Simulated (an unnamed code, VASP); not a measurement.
# AlP: VASP beside the unnamed code

One calculation is typed for both programs; each brings its own data sets. How far apart do they land? The structure shown is the end of the unnamed-code relaxation below.

Calculated with the unnamed code; plane waves, with VASP 6.6.1 beside it; LDA.

### 1. The starting structure

The structure is hexagonal, space group P6_3mc (No. 186). Conventional cell: a = 3.700 Å, b = 3.700 Å, c = 6.089 Å, α = 90.00°, β = 90.00°, γ = 120.00°. Al has 4 P at 2.27 to 2.28 Å nearest. P has 4 Al at 2.27 to 2.28 Å nearest. Farther neighbours are not listed.

### 2. The unnamed code: relaxation, LDA

The unnamed code runs on its default PAW (the set named soft_2) files.

This run makes the geometry at which the two programs are then compared.

File input.yaml:

```yaml
crystal:
  lattice:
    - [3.7024090482, -2.766e-07, 0.0]
    - [-1.8512042845, 3.2063804292, 0.0]
    - [0.0, 0.0, 6.0812634756]
  atoms:
    - { symbol: Al, position: [0.3333333333, 0.6666666667, 0.0001397082] }
    - { symbol: Al, position: [0.6666666667, 0.3333333333, 0.5001397082] }
    - { symbol: P, position: [0.3333333333, 0.6666666667, 0.3748602918] }
    - { symbol: P, position: [0.6666666667, 0.3333333333, 0.8748602918] }
kpoints:
  mp_grid: { grid: [9, 9, 4] }
hamiltonian:
  xc: lda
scf:
  occupations: { method: gaussian, width: 0.02 }
output:
  forces: true
  stress: true
  eigenvalues: true
relax:
  adjacent_minimum: "off"
  f_tol: 0.001
  max_steps: 60
  cell: { stress_tol: 0.02, fix: [volume] }
```

Run with:

```
$ dft run input.yaml --threads 4 --pin off --max-ram 8192MiB --backend cpu --events-out ev --progress --plain --runs-dir out
```

Numbers of over 12 decimals in the logs are rounded to 6 here.

Log:

```text
Engine: dft, aarch64-unknown-linux-gnu
Pseudopotentials: kind: paw
Pseudopotential: Al, paw, valence charge 3, recommended cutoff 420 eV (normal), Al.paw
Pseudopotential: P, paw, valence charge 5, recommended cutoff 420 eV (normal), P.paw
Functional definition: SPW92
  exchange = slater_x
  correlation = pw_c
Crystal: 4 atoms, lattice volume = 72.193 Å³
Basis set: ecut = 420 eV, 1389 PW (Γ)
Bands: 12, of which v1, the nominal top of the filled ones, is band 8 counted from 1 (7 counted from 0)
Symmetry: 12 space group operations
Space group: P63mc (ITA 186), of the structure as read, at distance tolerance 4.2e-5 Å
k-points: 36 of 324 (time reversal used)
Non-local potential: Al, projectors of the file, l = 0: 2, l = 1: 2, l = 2: 1
Non-local potential: P, projectors of the file, l = 0: 2, l = 1: 2, l = 2: 2
PAW form: soft (Blöchl's): semilocal exchange-correlation on the pseudo side does not see the compensation charge
PAW frozen core: Al, regenerated for the run's functional, and the local potential with it (the file was generated under x = pbe(κ = 0.804, μ = 0.219515), c = pbe(β = 0.066725))
PAW frozen core: P, regenerated for the run's functional, and the local potential with it (the file was generated under x = pbe(κ = 0.804, μ = 0.219515), c = pbe(β = 0.066725))
PAW one-centre angular grid: Al, 110 points (default); XC on 64 Gauss nodes
PAW one-centre angular grid: P, 110 points (default); XC on 64 Gauss nodes
Initial density: superposition of atomic densities (neutral atoms: chi_scale 0, normalization atom), corrected by the library's trained network
Initial wavefunctions: pseudopotential atomic-orbital guess
Functional: x = slater, c = lda
SCF iter   1: F=—  HF=-2479.805400 eV  |F-HF|=—  |Δ(HF+E_count)|=         —  Δρ=4.12e-3  dr2=1.04e-2  ethr=1.77e-3  ⟨swp⟩=7.5  Hψ=3532  notcnv=0
preconditioner: auto → none  [insulator: Δε(μ)=1.689 eV  Ē_g=8.828 eV  σ=0.020 eV  W_gap=1.00  n_scr=10 (ndim 8)  ℏωp=17.5 eV  f_vac=0.000  D(μ)=0.00/eV (n_scr^D=0)  ε∞_Penn≈4.9]
SCF iter   2: F=—  HF=-2479.802043 eV  |F-HF|=—  |Δ(HF+E_count)|=   3.36e-3  Δρ=1.88e-3  dr2=1.39e-3  ethr=6.49e-5  ⟨swp⟩=2.6  Hψ=1080  notcnv=0
SCF iter   3: F=—  HF=-2479.801749 eV  |F-HF|=—  |Δ(HF+E_count)|=   2.94e-4  Δρ=4.02e-4  dr2=9.01e-5  ethr=8.71e-6  ⟨swp⟩=2.2  Hψ=703  notcnv=0
SCF iter   4: F=—  HF=-2479.801737 eV  |F-HF|=—  |Δ(HF+E_count)|=   1.19e-5  Δρ=3.20e-5  dr2=5.10e-7  ethr=5.63e-7  ⟨swp⟩=2.2  Hψ=700  notcnv=0
iter 5 did not close the SCF: its close was put off for the readings that it lacked (scf_convergence_deferred on its scf_iter line)
SCF iter   5: F=-2479.801737 eV  HF=-2479.801737 eV  |F-HF|=1.16e-9  |Δ(HF+E_count)|=   9.81e-9  Δρ=5.71e-6  dr2=1.18e-8  ethr=3.19e-9  ⟨swp⟩=2.4  Hψ=740  notcnv=0
SCF iter   6: F=-2479.801737 eV  HF=-2479.801737 eV  |F-HF|=7.70e-10  |Δ(HF+E_count)|=   2.16e-9  Δρ=9.39e-7  dr2=9.99e-10  ethr=7.36e-11  ⟨swp⟩=3.4  Hψ=2208  notcnv=0
SCF 1 converged in 6 iterations: F = -2479.801737 eV  dr2 = 9.99e-10
  greatest PAW one-centre occupation: 0.782 electrons in one spin orbital (limit 2), on the P atom at site 3 (counted from 0), in its partial waves of l = 0
relax step   1: F+E_penalty+E_count = -2479.80173709 eV  Δ(F+E_penalty+E_count) = +0.000e0 eV  max|allowed force component| = 2.213e-2 eV/Å  Δτ_max = 0.0000 Å  P = +11.757 GPa  Ω = 72.193 Å³  fix = [volume]  reactions: volume +11.757 GPa  (6 SCF iters, dr2 threshold 1.00e-7 eV, accepted)
[...]
relax step   2: F+E_penalty+E_count = -2479.80183629 eV  Δ(F+E_penalty+E_count) = -9.919e-5 eV  max|allowed force component| = 1.084e-2 eV/Å  Δτ_max = 0.0015 Å  P = +11.753 GPa  Ω = 72.193 Å³  energy of the carried Pulay correction = -4.523e-18 eV  fix = [volume]  reactions: volume +11.753 GPa  (4 SCF iters, dr2 threshold 3.06e-8 eV, accepted)
[...]
relax step   3: F+E_penalty+E_count = -2479.80184624 eV  Δ(F+E_penalty+E_count) = -9.951e-6 eV  max|allowed force component| = 7.577e-4 eV/Å  Δτ_max = 0.0006 Å  P = +11.752 GPa  Ω = 72.193 Å³  energy of the carried Pulay correction = +9.046e-18 eV  fix = [volume]  reactions: volume +11.752 GPa  (4 SCF iters, dr2 threshold 7.34e-9 eV, accepted)
[...]
relax step   4: F+E_penalty+E_count = -2479.80185536 eV  Δ(F+E_penalty+E_count) = -9.120e-6 eV  max|allowed force component| = 7.392e-4 eV/Å  Δτ_max = 0.0000 Å  P = +11.752 GPa  Ω = 72.193 Å³  fix = [volume]  reactions: volume +11.752 GPa  stress off target by 5.95e-3 GPa on what of the cell is left free  SCF on the basis re-selected at this cell (its energy is not comparable with the rows above)  (3 SCF iters)
basis re-selected at this cell: Δ(F+E_penalty+E_count) = -9.120e-6 eV, ΔP = -0.000 GPa vs the last step (what re-selecting the basis moved, of the pressure what is left beyond the Pulay correction that the steps carried, after the strain that the cell walked since its last selection, with what the two solves' SCF thresholds leave and, on support functions, any second-order correction that the steps lacked; it is no m [...]
SCF converged after 3 iterations
Free energy (F): -2479.801855 eV
Harris-Foulkes:  -2479.801855 eV  (|F-HF|=3.18e-12)
Internal energy: -2479.801855 eV  (E = F + TS)
E sigma→0 (E₀):  -2479.801855 eV
Fermi energy:    7.072430 eV
--- Per-component energies (eV) ---
  E_band       = 21.109089
  E_kinetic    = 196.391983
  E_local      = -151.850929  (includes V_loc(G=0)·N_el)
  E_nonlocal   = 95.854092
  E_hartree    = 45.845516
  E_xc         = -204.943248
  E_vxc        = -185.204709  (∫ρ·V_xc dr)
  E_paw        = -1968.147507  (= ΣΔE_a)
  E_vpaw       = -25.772382  (= ΣTr[D̂ρ^β])
  E_aug_tail   = -0.000003  (compensation charges beyond the density's cutoff)
  E_ewald      = -493.297895
  E_core_change = 0.346136  (= ΣΔE_core)
  E_smearing   = -0.000000  (= −TS)
  E_closure    = 0.000000  (closes the sum)
  Σ components = -2479.801855   (vs F -2479.801855, Δ=0.00e0)
--- Forces (eV/Å), atoms counted from 1 ---
  atom   1  Al     0.00000000     0.00000000    -0.00073922
  atom   2  Al    -0.00000000    -0.00000000    -0.00073922
  atom   3  P      0.00000000     0.00000000     0.00073918
  atom   4  P      0.00000000    -0.00000000     0.00073918
  max |Σ_I F_I| component: 7.04e-8 eV/Å
--- Stress (GPa, compression-positive) ---
       11.748737       0.000000       0.000000
        0.000000      11.748737      -0.000000
        0.000000      -0.000000      11.757664
  P = ⅓ Tr σ = 11.7517 GPa (117.517 kbar)
--- Band table (eV; the first three rows and the last of 36) ---
  k-point 0: bands = [... 4 lower, 5.1805, 6.0453, 6.2155, 6.2155, 8.9072, 10.2736, 10.4748, 10.4748]
  k-point 1: bands = [... 4 lower, 5.3081, 5.3081, 6.0346, 6.0346, 9.1318, 10.5629, 10.5629, 10.6089]
  k-point 2: bands = [... 4 lower, 5.6452, 5.6452, 5.6452, 5.6452, 9.7647, 9.7647, 10.9753, 10.9753]
  k-point 35: bands = [... 4 lower, 2.1710, 2.1710, 4.8167, 4.8167, 9.3121, 9.3121, 10.7517, 10.7517]
--- Relaxed structure (3 steps of the walk, 3 accepted, 1 SCFs on fresh bases) ---
  F+E_penalty+E_count = -2479.80185536 eV   max|allowed force component| = 7.392e-4 eV/Å   (the final SCF, on the basis selected at the relaxed cell)
  cell:  # Å, volume = 72.1927 Å³
    - [3.700069, -2.7645827573442274e-7, 2.9905164169060606e-19]
    - [-1.850034, 3.204354, -1.3076389929527434e-19]
    - [4.911968969693555e-19, 0, 6.088958]
  atoms:
    - { symbol: Al, position: [0.333333, 0.666667, 0.000475379] }
    - { symbol: Al, position: [0.666667, 0.333333, 0.500475] }
    - { symbol: P, position: [0.333333, 0.666667, 0.374525] }
    - { symbol: P, position: [0.666667, 0.333333, 0.874525] }
```

Run time: 7.4 s. Hardware: 4 threads of Arm Neoverse N1, shared host; peak memory 0.38 GiB.

### 3. VASP: single point, LDA, pair 1

The same cell, functional (in two slightly different forms), mesh and smearing now go to VASP, with its own data sets.

Lines of VASP's logs that name or quote its potential files are left out.

File INCAR:

```
SYSTEM = AlP
PREC = Accurate
ENCUT = 500
EDIFF = 1E-06
NELM = 120
ISMEAR = 0
SIGMA = 0.02
LREAL = .FALSE.
ALGO = Normal
GGA = CA
NBANDS = 14
LORBIT = 11
LWAVE = .FALSE.
LCHARG = .FALSE.
ISIF = 2
LASPH = .TRUE.
GGA_COMPAT = .FALSE.
EFERMI = MIDGAP
```

File POSCAR:

```
AlP
1.0
    3.7000689051     -0.0000002765      0.0000000000
   -1.8500342131      3.2043538058      0.0000000000
    0.0000000000      0.0000000000      6.0889582117
Al P
2 2
Direct
    0.3333333333      0.6666666667      0.0004753795
    0.6666666667      0.3333333333      0.5004753795
    0.3333333333      0.6666666667      0.3745246205
    0.6666666667      0.3333333333      0.8745246205
```

File KPOINTS:

```
Automatic mesh
0
Gamma
9 9 4
0 0 0
```

The projector-augmented-wave data sets are Al and P (LDA family, release 64).

Run with:

```
$ mpirun -np 1 vasp_std
```

Log:

```text
[banner, memory and clock lines left out]
running    1 mpi-ranks, on    1 nodes
 distrk:  each k-point on    1 cores,    1 groups
 distr:  one band on    1 cores,    1 groups

 POSCAR found type information on POSCAR AlP
 POSCAR found :  2 types and       4 ions
 LDA part: xc-table for (Slater(with rela. corr.)+CA(PZ))
 , standard interpolation
 POSCAR, INCAR and KPOINTS ok, starting setup
 FFT: planning ... GRIDC
 FFT: planning ... GRID_SOFT
 FFT: planning ... GRID
 WAVECAR not read
 entering main loop
       N       E                     dE             d eps       ncg     rms          rms(c)
DAV:   1     0.367812068014E+02    0.36781E+02   -0.60600E+03  1008   0.919E+02
DAV:   2    -0.205920840940E+02   -0.57373E+02   -0.52477E+02  1402   0.142E+02
DAV:   3    -0.234958631906E+02   -0.29038E+01   -0.28872E+01  1404   0.320E+01
DAV:   4    -0.235320928952E+02   -0.36230E-01   -0.36222E-01  1170   0.451E+00
DAV:   5    -0.235327752271E+02   -0.68233E-03   -0.68222E-03  1404   0.589E-01    0.740E+00
DAV:   6    -0.227140735483E+02    0.81870E+00   -0.10844E+00  1074   0.497E+00    0.476E+00
DAV:   7    -0.225476105463E+02    0.16646E+00   -0.49669E-01  1254   0.344E+00    0.202E+00
DAV:   8    -0.225394540485E+02    0.81565E-02   -0.44746E-02  1140   0.119E+00    0.260E-01
DAV:   9    -0.225389648323E+02    0.48922E-03   -0.22464E-03  1326   0.289E-01    0.830E-02
DAV:  10    -0.225389750603E+02   -0.10228E-04   -0.89499E-05  1278   0.587E-02    0.163E-02
DAV:  11    -0.225389766172E+02   -0.15569E-05   -0.13640E-05  1308   0.209E-02    0.281E-02
DAV:  12    -0.225389755689E+02    0.10483E-05   -0.43830E-06  1242   0.104E-02    0.268E-03
DAV:  13    -0.225389755543E+02    0.14623E-07   -0.17034E-07   762   0.268E-03
   1 F= -.22538976E+02 E0= -.22538976E+02  d E =0.000000E+00
```

Parts of OUTCAR (step 3):

```text
ion  position               nearest neighbor table
   1  0.333  0.667  0.000-   4 2.27   4 2.27   4 2.27   3 2.28
   2  0.667  0.333  0.500-   3 2.27   3 2.27   3 2.27   4 2.28
   3  0.333  0.667  0.375-   2 2.27   2 2.27   2 2.27   1 2.28
   4  0.667  0.333  0.875-   1 2.27   1 2.27   1 2.27   2 2.28

  LATTYP: Found a hexagonal cell.
 ALAT       =     3.7000689051
 C/A-ratio  =     1.6456337349

 Subroutine GETGRP returns: Found 12 space group operations
 (whereof  6 operations were pure point group operations)

The static configuration has the point symmetry C_3v.
 The point group associated with its full space group is C_6v.

 Found     36 irreducible k-points:

   k-points           NKPTS =     36   k-points in BZ     NKDIM =     36   number of bands    NBANDS=     14

   dimension x,y,z NGX =    28 NGY =   28 NGZ =   48
   dimension x,y,z NGXF=    56 NGYF=   56 NGZF=   96

   ENCUT  =  500.0 eV  36.75 Ry    6.06 a.u.   6.75  6.75 11.10*2*pi/ulx,y,z

   NELECT =      16.0000    total number of electrons

 k-points in reciprocal lattice and weights: Automatic mesh
   0.00000000  0.00000000  0.00000000       0.003
   0.11111111  0.00000000  0.00000000       0.019
   0.22222222 -0.00000000  0.00000000       0.019
   0.33333333  0.00000000  0.00000000       0.019
   0.44444444 -0.00000000  0.00000000       0.019
   0.11111111  0.11111111  0.00000000       0.019
   0.22222222  0.11111111  0.00000000       0.037
   0.33333333  0.11111111  0.00000000       0.037
   0.44444444  0.11111111  0.00000000       0.019
[...]
0.33333333  0.22222222  0.50000000       0.037
   0.33333333  0.33333333  0.50000000       0.006

 average (electrostatic) potential at core
       1 -71.9062       2 -71.9062       3 -82.5223       4 -82.5223

 E-fermi :   6.6019

 k-point     1 :       0.0000    0.0000    0.0000
  band No.  band energies     occupation
    ...
      4       4.7104      2.00000
      5       4.7104      2.00000
      6       5.5778      2.00000
      7       5.7489      2.00000
      8       5.7489      2.00000
      9       8.4442      0.00000
     10       9.8168      0.00000
     11      10.0048      0.00000
     12      10.0048      0.00000
     13      10.6320      0.00000
    ...

 k-point     2 :       0.1111    0.0000    0.0000
  band No.  band energies     occupation
    ...
      4       3.7861      2.00000
      5       4.4531      2.00000
      6       4.9799      2.00000
      7       5.4620      2.00000
      8       5.6382      2.00000
      9       8.9806      0.00000
     10       9.9870      0.00000
     11      10.1100      0.00000
     12      10.3440      0.00000
     13      10.9813      0.00000
    ...

 k-point     3 :       0.2222   -0.0000    0.0000
  band No.  band energies     occupation
    ...
      4       2.2406      2.00000
      5       3.5180      2.00000
      6       3.9572      2.00000
      7       5.0399      2.00000
      8       5.3325      2.00000
      9       8.4540      0.00000
     10      10.2196      0.00000
     11      10.4439      0.00000
     12      10.7993      0.00000
     13      10.9916      0.00000
    ...

  Total        5.3382962      5.3382962      5.3422591     -0.0000000      0.0000000      0.0000000
  in kB      118.4731668    118.4731668    118.5611174     -0.0000000      0.0000000      0.0000000
  external PRESSURE =     118.5024837 kB  Pullay stress =       0.0000000 kB

  energy-cutoff  :      500.00
  volume of cell :       72.19
      direct lattice vectors                 reciprocal lattice vectors
     3.700068905 -0.000000277  0.000000000     0.270265249  0.156037687  0.000000000
    -1.850034213  3.204353806  0.000000000     0.000000023  0.312075415  0.000000000
     0.000000000  0.000000000  6.088958212     0.000000000  0.000000000  0.164231707

 POSITION                                       TOTAL-FORCE (eV/Angst)
 -----------------------------------------------------------------------------------
      0.00000      2.13624      0.00289        -0.000000     -0.000000     -0.000208
      1.85003      1.06812      3.04737         0.000000     -0.000000     -0.000208
      0.00000      2.13624      2.28046         0.000000      0.000000      0.000208
      1.85003      1.06812      5.32494        -0.000000     -0.000000      0.000208
 -----------------------------------------------------------------------------------
    total drift:                               -0.000000     -0.000000     -0.000087

  FREE ENERGIE OF THE ION-ELECTRON SYSTEM (eV)
  ---------------------------------------------------
  free  energy   TOTEN  =       -22.5389755543 eV

  energy  without entropy=      -22.5389755543  energy(sigma->0) =      -22.53897555

 total charge
# of ion       s       p       d       tot
------------------------------------------
    1        0.414   0.447   0.000   0.860
    2        0.414   0.447   0.000   0.860
    3        1.016   1.680   0.000   2.696
    4        1.016   1.680   0.000   2.696
--------------------------------------------------
tot          2.860   4.253   0.000   7.112

[... 3 further parts left out ...]
```

The run ends at a pressure of 11.85 GPa, with forces up to 2.1e-4 eV/Å.

### 4. Differences

Known differences besides the potentials themselves: the two LDA forms differ slightly; the cutoff is 420 eV in the unnamed code and 500 eV in VASP; VASP's log shows a relativistic correction to its local exchange, the unnamed code's none; the unnamed code's pressure holds a Pulay correction, VASP's none. Total energies have different zeros and are not compared.

Both answers:

| quantity | unnamed code | VASP | difference |
| --- | --- | --- | --- |
| pressure (GPa) | 11.75 | 11.85 | -0.10 |
| gap on the k mesh (eV) | 1.714 | 1.706 | +0.008 |

A gap on the mesh is an upper bound, since the band edges may lie between its points.

### 5. The unnamed code: relaxation, LDA

This run makes the geometry at which the two programs are then compared. The cell compared in this pair holds 75.40 Å³, against 72.19 Å³ for the pair before.

The structure compared here is the end of the unnamed-code relaxation.

input.yaml: that of step 2 with these lines changed.

```diff
@@ -2,5 +2,5 @@
   lattice:
-    - [3.7024090482, -2.766e-07, 0.0]
-    - [-1.8512042845, 3.2063804292, 0.0]
-    - [0.0, 0.0, 6.0812634756]
+    - [3.756466441, -2.807e-07, 0.0]
+    - [-1.8782329774, 3.2531955067, 0.0]
+    - [0.0, 0.0, 6.1700535699]
   atoms:
```

Run with:

```
$ dft run input.yaml --threads 4 --pin off --max-ram 8192MiB --backend cpu --events-out ev --progress --plain --runs-dir out
```

Log:

```text
[...]
Crystal: 4 atoms, lattice volume = 75.401 Å³
Basis set: ecut = 420 eV, 1497 PW (Γ)
Bands: 12, of which v1, the nominal top of the filled ones, is band 8 counted from 1 (7 counted from 0)
Symmetry: 12 space group operations
[...]
k-points: 36 of 324 (time reversal used)
[...]
--- Relaxed structure (3 steps of the walk, 3 accepted, 1 SCFs on fresh bases) ---
[...]
cell:  # Å, volume = 75.4013 Å³
    - [3.755275, -2.8061482726106345e-7, 0]
    - [-1.877637, 3.252164, 0]
    - [0, 0, 6.173969]
  atoms:
    - { symbol: Al, position: [0.333333, 0.666667, 0.000316274] }
    - { symbol: Al, position: [0.666667, 0.333333, 0.500316] }
    - { symbol: P, position: [0.333333, 0.666667, 0.374684] }
    - { symbol: P, position: [0.666667, 0.333333, 0.874684] }
[key lines of the parts left out:]
SCF converged after 3 iterations
Free energy (F): -2479.980957 eV
Fermi energy:    6.628528 eV
P = ⅓ Tr σ = 6.3217 GPa (63.217 kbar)
```

It took 7.6 s on 4 threads of Arm Neoverse N1, shared host; peak memory 0.38 GiB.

(Continued in part 2 of 2.)

[Lines on the potential files, build, host, timing and source positions are cut from VASP's logs without a mark.]

[Logs are printed without paths, hosts, clocks, repeated set-up lines and the standing remarks that a program may print on its own settings, such as how far it seeks lower states.]

[Hosts, paths, dates, database ids (printed as entryN), source tags and the programs' standing remarks are cut or masked in the printed files.]

[VASP runs that did not converge can be left out without a line of their own.]
